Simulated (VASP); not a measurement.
# Li (Fm-3m) in VASP: settings compared

One crystal, Li, is run at these levels: PBE exchange alone, PBE; tasks: single point.

Program: VASP 6.6.1. These are calculated values, not measurements. Logs are shortened: lines on timing, memory, paths and dates and some standing lists are left out, and cuts for length are marked.

### 1 The structure

Symmetry: Fm-3m, No. 225, cubic system. Conventional cell: a = 4.404 Å, b = 4.404 Å, c = 4.404 Å, α = 90.00°, β = 90.00°, γ = 90.00°. Li (site symmetry m-3m) has 12 Li at 3.11 Å as nearest neighbours.

This isn't the form of Li at room conditions, which is bcc.

### 2 Single point, PBE exchange alone

INCAR reads:

```
PREC = Accurate
ENCUT = 520
EDIFF = 1E-7
ISMEAR = 1
SIGMA = 0.025
LREAL = F
LASPH = T
NELM = 100
ALGO = Fast
ISIF = 2
LWAVE = F
LCHARG = F
GGA = PE
ALDAC = 0.0
AGGAC = 0.0
NBANDS = 8
```

KPOINTS reads:

```
Automatic mesh
0
Gamma
  10 10 10
```

POSCAR reads:

```
Li
1.0
    0.0000000000      2.2020000000      2.2020000000
    2.2020000000      0.0000000000      2.2020000000
    2.2020000000      2.2020000000      0.0000000000
Li
1
Direct
    0.0000000000      0.0000000000      0.0000000000
```

Potentials or basis: VASP PAW PBE potentials, release 64 (Li_sv).

The run is started by

```bash
cat potpaw_PBE.64/Li_sv/POTCAR > POTCAR
mpirun -np 1 vasp_std > vasp.out
```

OUTCAR:

```text
PREC = Accurate
   ENCUT = 520
   EDIFF = 1E-7
   ISMEAR = 1
   LREAL = F
   LASPH = T
   NELM = 100
   ISIF = 2
   GGA = PE

 ion  position               nearest neighbor table
   1  0.000  0.000  0.000-

  LATTYP: Found a face centered cubic cell.
 ALAT       =     4.4040000000

  Lattice vectors:

 A1 = (   0.0000000000,   2.2020000000,   2.2020000000)
 A2 = (   2.2020000000,   0.0000000000,   2.2020000000)
 A3 = (   2.2020000000,   2.2020000000,   0.0000000000)

Analysis of symmetry for initial positions (statically):
=====================================================================
 Subroutine PRICEL returns:
 Original cell was already a primitive cell.

 Routine SETGRP: Setting up the symmetry group for a
 face centered cubic supercell.

 Subroutine GETGRP returns: Found 48 space group operations
 (whereof 48 operations were pure point group operations)
 out of a pool of 48 trial point group operations.

The static configuration has the point symmetry O_h .

Analysis of symmetry for dynamics (positions and initial velocities):
=====================================================================
 Subroutine PRICEL returns:
 Original cell was already a primitive cell.

 Routine SETGRP: Setting up the symmetry group for a
 face centered cubic supercell.

 Subroutine GETGRP returns: Found 48 space group operations
 (whereof 48 operations were pure point group operations)
 out of a pool of 48 trial point group operations.

The dynamic configuration has the point symmetry O_h .

 Subroutine INISYM returns: Found 48 space group operations
 (whereof 48 operations are pure point group operations),
 and found     1 'primitive' translations

----------------------------------------------------------------------------------------

                                     Primitive cell

  volume of cell :      21.3541

  direct lattice vectors                    reciprocal lattice vectors
     0.000000000  2.202000000  2.202000000    -0.227066303  0.227066303  0.227066303
     2.202000000  0.000000000  2.202000000     0.227066303 -0.227066303  0.227066303
     2.202000000  2.202000000  0.000000000     0.227066303  0.227066303 -0.227066303

  length of vectors
     3.114098264  3.114098264  3.114098264     0.393290374  0.393290374  0.393290374

  position of ions in fractional coordinates (direct lattice)
     0.000000000  0.000000000  0.000000000

  ion indices of the primitive-cell ions
   primitive index   ion index
                 1           1

----------------------------------------------------------------------------------------

 KPOINTS: Automatic mesh

Automatic generation of k-mesh.
 Grid dimensions read from file:
 generate k-points for:   10   10   10

 Generating k-lattice:

  Cartesian coordinates                     Fractional coordinates (reciprocal lattice)
    -0.022706630  0.022706630  0.022706630     0.100000000  0.000000000  0.000000000
     0.022706630 -0.022706630  0.022706630     0.000000000  0.100000000  0.000000000
     0.022706630  0.022706630 -0.022706630     0.000000000  0.000000000  0.100000000

  Length of vectors
     0.039329037  0.039329037  0.039329037

  Shift w.r.t. Gamma in fractional coordinates (k-lattice)
     0.000000000  0.000000000  0.000000000

 Subroutine IBZKPT returns following result:
 ===========================================

 Found     47 irreducible k-points:

 Following reciprocal coordinates:
            Coordinates               Weight
  0.000000  0.000000  0.000000      1.000000
  0.100000  0.000000  0.000000      8.000000
  0.200000  0.000000  0.000000      8.000000
  0.300000  0.000000  0.000000      8.000000
  0.400000  0.000000  0.000000      8.000000
  0.500000  0.000000  0.000000      4.000000
[... 16 lines left out ...]
  0.300000  0.300000  0.000000      6.000000
  0.400000  0.300000  0.000000     24.000000
 [... further k-points ...]
   k-points           NKPTS =     47   k-points in BZ     NKDIM =     47   number of bands    NBANDS=      8
   number of dos      NEDOS =    301   number of ions     NIONS =      1
   total plane-waves  NPLWV =  13824
   dimension x,y,z NGX =    24 NGY =   24 NGZ =   24
   dimension x,y,z NGXF=    48 NGYF=   48 NGZF=   48
   ions per type =               1
   NGX,Y,Z   is equivalent  to a cutoff of  12.81, 12.81, 12.81 a.u.
   NGXF,Y,Z  is equivalent  to a cutoff of  25.62, 25.62, 25.62 a.u.
 SYSTEM =  unknown system
   PREC   = accura    normal or accurate (medium, high low for compatibility)
   ISTART =      0    job   : 0-new  1-cont  2-samecut
   ICHARG =      2    charge: 1-file 2-atom 10-const
   ISPIN  =      1    spin polarized calculation?
   LNONCOLLINEAR =      F non collinear calculations
   LSORBIT =      F    spin-orbit coupling
   LASPH  =      T    aspherical Exc in radial PAW
   ENCUT  =  520.0 eV  38.22 Ry    6.18 a.u.   5.79  5.79  5.79*2*pi/ulx,y,z
   NELM   =    100;   NELMIN=  2; NELMDL= -5     # of ELM steps
   EDIFF  = 0.1E-06   stopping-criterion for ELM
   LREAL  =      F    real-space projection
   EDIFFG = 0.1E-05   stopping-criterion for IOM
   NSW    =      0    number of steps for IOM
   IBRION =     -1    ionic relax: 0-MD 1-quasi-New 2-CG
   NFREE  =      0    steps in history (QN), initial steepest desc. (CG)
   ISIF   =      2    stress and relaxation
   ISYM   =      2    0-nonsym 1-usesym 2-fastsym
   POTIM  = 0.5000    time-step for ionic-motion
   TEBEG  =    0.0;   TEEND  =   0.0 temperature during run
   PSTRESS=    0.0 pullay stress
   NELECT =       3.0000    total number of electrons
   NUPDOWN=      -1.0000    fix difference up-down
   EMIN   =  10.00;   EMAX   =-10.00  energy-range for DOS
   EFERMI =   0.00;   METHOD = LEGACY
   ISMEAR =     1;   SIGMA  =   0.03  broadening in eV -4-tet -1-fermi 0-gaus
   EFERMI_NEDOS =   21; number of points for ismear=-14 and -15
   IALGO  =     68    algorithm
   IMIX   =      4    mixing-type and parameters
     AMIX     =   0.40;   BMIX     =  1.00
     AMIX_MAG =   1.60;   BMIX_MAG =  1.00
  volume/ion in A,a.u.               =      21.35       144.10
  Fermi-wavevector in a.u.,A,eV,Ry     =   0.851049  1.608250  9.854489  0.724285
  Thomas-Fermi vector in A             =   1.967122
   LORBIT       =      0    0 simple, 1 ext, 2 COOP (PROOUT), +10 PAW based schemes
   GGA     = PE    functional components
   LHFCALC =     F    Hartree Fock is set to
   AEXX    =    0.0000 exact exchange contribution
   IVDW    =     0    specifies the selected vdW correction
   LEPSILON=     F    determine dielectric tensor
   LRPA    =     F    only Hartree local field effects (RPA)
 non-spin polarized calculation
 RMM-DIIS sequential band-by-band and
 Methfessel and Paxton  Order N= 1 SIGMA  =   0.03
  energy-cutoff  :      520.00
  volume of cell :       21.35
 maximum number of plane-waves:       589
   NGX = 11   NGY = 11   NGZ = 11

 number of electron       3.0000005 magnetization

 Free energy of the ion-electron system (eV)
  ---------------------------------------------------
  ext. energy  EPLUGINS =         0.00000000
  ---------------------------------------------------
  free energy    TOTEN  =        -1.30044308 eV

  energy without entropy =       -1.30014421  energy(sigma->0) =       -1.30034346

 E-fermi :   1.5985     XC(G=0):  -5.7917

 val. band max:        1.3946262164   @ k =  -0.4000   0.1000   0.0000
 cond. band min:       1.6028486279   @ k =   0.5000   0.3000   0.1000
 fundamental gap:      0.2082224115
 Fermi energy:         1.5985275577

 k-point     1 :       0.0000    0.0000    0.0000
  band No.  band energies     occupation
      1     -45.2864      2.00000
      2      -1.8385      2.00000
      3      15.2622      0.00000
      4      15.2622      0.00000
      5      15.2623      0.00000
      6      19.3143      0.00000
      7      19.3143      0.00000
      8      19.3143      0.00000

 k-point     2 :       0.1000    0.0000    0.0000
  band No.  band energies     occupation
      1     -45.2851      2.00000
      2      -1.6647      2.00000
      3      13.6580      0.00000
      4      14.9330      0.00000
      5      14.9331      0.00000
      6      18.4270      0.00000
      7      19.9123      0.00000
      8      19.9124      0.00000

 k-point     3 :       0.2000    0.0000    0.0000
  band No.  band energies     occupation
      1     -45.2814      2.00000
      2      -1.1426      2.00000
      3      10.7317      0.00000
      4      14.3604      0.00000
      5      14.3605      0.00000
      6      18.7154      0.00000
      7      20.2706      0.00000
      8      20.2706      0.00000

 k-point     4 :       0.3000    0.0000    0.0000
  band No.  band energies     occupation
      1     -45.2770      2.00000
      2      -0.2832      2.00000
      3       7.9296      0.00000
      4      13.9285      0.00000
      5      13.9286      0.00000
      6      18.8928      0.00000
      7      19.0643      0.00000
      8      19.0643      0.00000

 k-point     5 :       0.4000    0.0000    0.0000
  band No.  band energies     occupation
      1     -45.2734      2.00000
      2       0.8370      2.00000
      3       5.5997      0.00000
      4      13.7089      0.00000
      5      13.7090      0.00000
      6      18.0712      0.00000
      7      18.0712      0.00000
      8      18.4518      0.00000
[... 177 lines left out ...]
 k-point    22 :      -0.2000    0.2000    0.0000
  band No.  band energies     occupation
      1     -45.2755      2.00000
      2       0.0274      2.00000
      3       8.5114      0.00000
      4      10.5462      0.00000
      5      14.2183      0.00000
      6      17.4241      0.00000
      7      19.9398      0.00000
      8      20.1883      0.00000

 k-point    23 :       0.3000    0.3000    0.0000
  band No.  band energies     occupation
      1     -45.2739      2.00000
      2       0.2735      2.00000
      3      10.8526      0.00000
      4      10.8526      0.00000
      5      11.3008      0.00000
      6      13.1837      0.00000
      7      15.9674      0.00000
      8      26.3031      0.00000

 k-point    24 :       0.4000    0.3000    0.0000
  band No.  band energies     occupation
      1     -45.2711      2.00000
      2       1.1461      2.00000
      3       8.7475      0.00000
      4       9.9359      0.00000
      5      10.4922      0.00000
      6      13.8983      0.00000
      7      16.3959      0.00000
      8      25.9163      0.00000

 [... further k-points ...]
[... 5 lines left out ...]
  --------------------------------------------------------------------------------------
  -------------------------------------------------------------------------------------
  Total        0.0928372      0.0928372      0.0928372      0.0000000      0.0000000     -0.0000000
  in kB        6.9654719      6.9654719      6.9654719      0.0000000      0.0000000     -0.0000000
  external PRESSURE =       6.9654719 kB  Pullay stress =       0.0000000 kB

 VOLUME and BASIS-vectors are now :
 -----------------------------------------------------------------------------
  energy-cutoff  :      520.00
  volume of cell :       21.35
      direct lattice vectors                 reciprocal lattice vectors
     0.000000000  2.202000000  2.202000000    -0.227066303  0.227066303  0.227066303
     2.202000000  0.000000000  2.202000000     0.227066303 -0.227066303  0.227066303
     2.202000000  2.202000000  0.000000000     0.227066303  0.227066303 -0.227066303

 POSITION                                       TOTAL-FORCE (eV/Angst)
 -----------------------------------------------------------------------------------
      0.00000      0.00000      0.00000         0.000000      0.000000     -0.000000
 -----------------------------------------------------------------------------------
    total drift:                               -0.000000     -0.000000      0.000000

  FREE ENERGIE OF THE ION-ELECTRON SYSTEM (eV)
  ---------------------------------------------------
  free  energy   TOTEN  =        -1.3004430784 eV

  energy  without entropy=       -1.3001442099  energy(sigma->0) =       -1.30034346
```

Wall time 5.6 s (1 thread of AMD EPYC 9R45 (Zen 5), shared host); peak memory 0.1 GiB.

Results:

```
Free energy            : -1.3004 eV
Band gap on the k mesh : none (metal or under the smearing width)
```

Levels at points of the mesh, in eV from the Fermi level:
```
           k point  band 1  band 2  band 3  band 4  band 5
(0.00, 0.00, 0.00)  -46.88   -3.44   13.66   13.66   13.66
(0.50, 0.00, 0.00)  -46.87    0.02    2.81   12.05   12.05
(0.50, 0.50, 0.00)  -46.87    1.50    4.57    8.10    8.10
```

Caveat: the cutoff is under 1.25 times the usual one of these potentials, so pressure, stress and relaxed cells hold a basis-set (Pulay) error.

### 3 Single point, PBE (volume scaled by 0.94)

INCAR reads:

```
SYSTEM = Li
PREC = Accurate
ENCUT = 520
EDIFF = 1E-7
ISMEAR = -1
SIGMA = 0.05
LREAL = .False.
LASPH = .True.
NELM = 100
ALGO = Fast
ISIF = 2
LWAVE = .False.
LCHARG = .False.
GGA = PE
NBANDS = 8
```

KPOINTS reads:

```
Automatic mesh
0
Gamma
  10 10 10
  0 0 0
```

POSCAR reads:

```
Li
1.0
    0.0000000000      2.1570486114      2.1570486114
    2.1570486114      0.0000000000      2.1570486114
    2.1570486114      2.1570486114      0.0000000000
Li
1
Direct
    0.0000000000      0.0000000000      0.0000000000
```

Potentials or basis: VASP PAW PBE potentials, release 64 (Li_sv).

The run is started by

```bash
cat potpaw_PBE.64/Li_sv/POTCAR > POTCAR
mpirun -np 1 vasp_std > vasp.out
```

It took 5.3 s on 1 thread of Intel Xeon Platinum 8488C (Sapphire Rapids), shared host; peak memory 0.13 GiB.

It converged, with:

```yaml
Free_energy: -1.9077 eV
Band_gap_on_the_k_mesh: none (metal or under the smearing width)
```

Levels at points of the mesh, in eV from the Fermi level:
```csv
k point,band 1,band 2,band 3,band 4,band 5,band 6
"(0.00, 0.00, 0.00)",-46.45,-3.52,14.51,14.51,14.51,18.41
"(0.50, 0.00, 0.00)",-46.44,0.04,3.02,12.77,12.77,16.74
"(0.50, 0.50, 0.00)",-46.43,1.60,4.80,8.55,8.55,10.75
```

Caveat: the cutoff is under 1.25 times the usual one of these potentials, so pressure, stress and relaxed cells hold a basis-set (Pulay) error.

(Continued in part 2 of 2.)
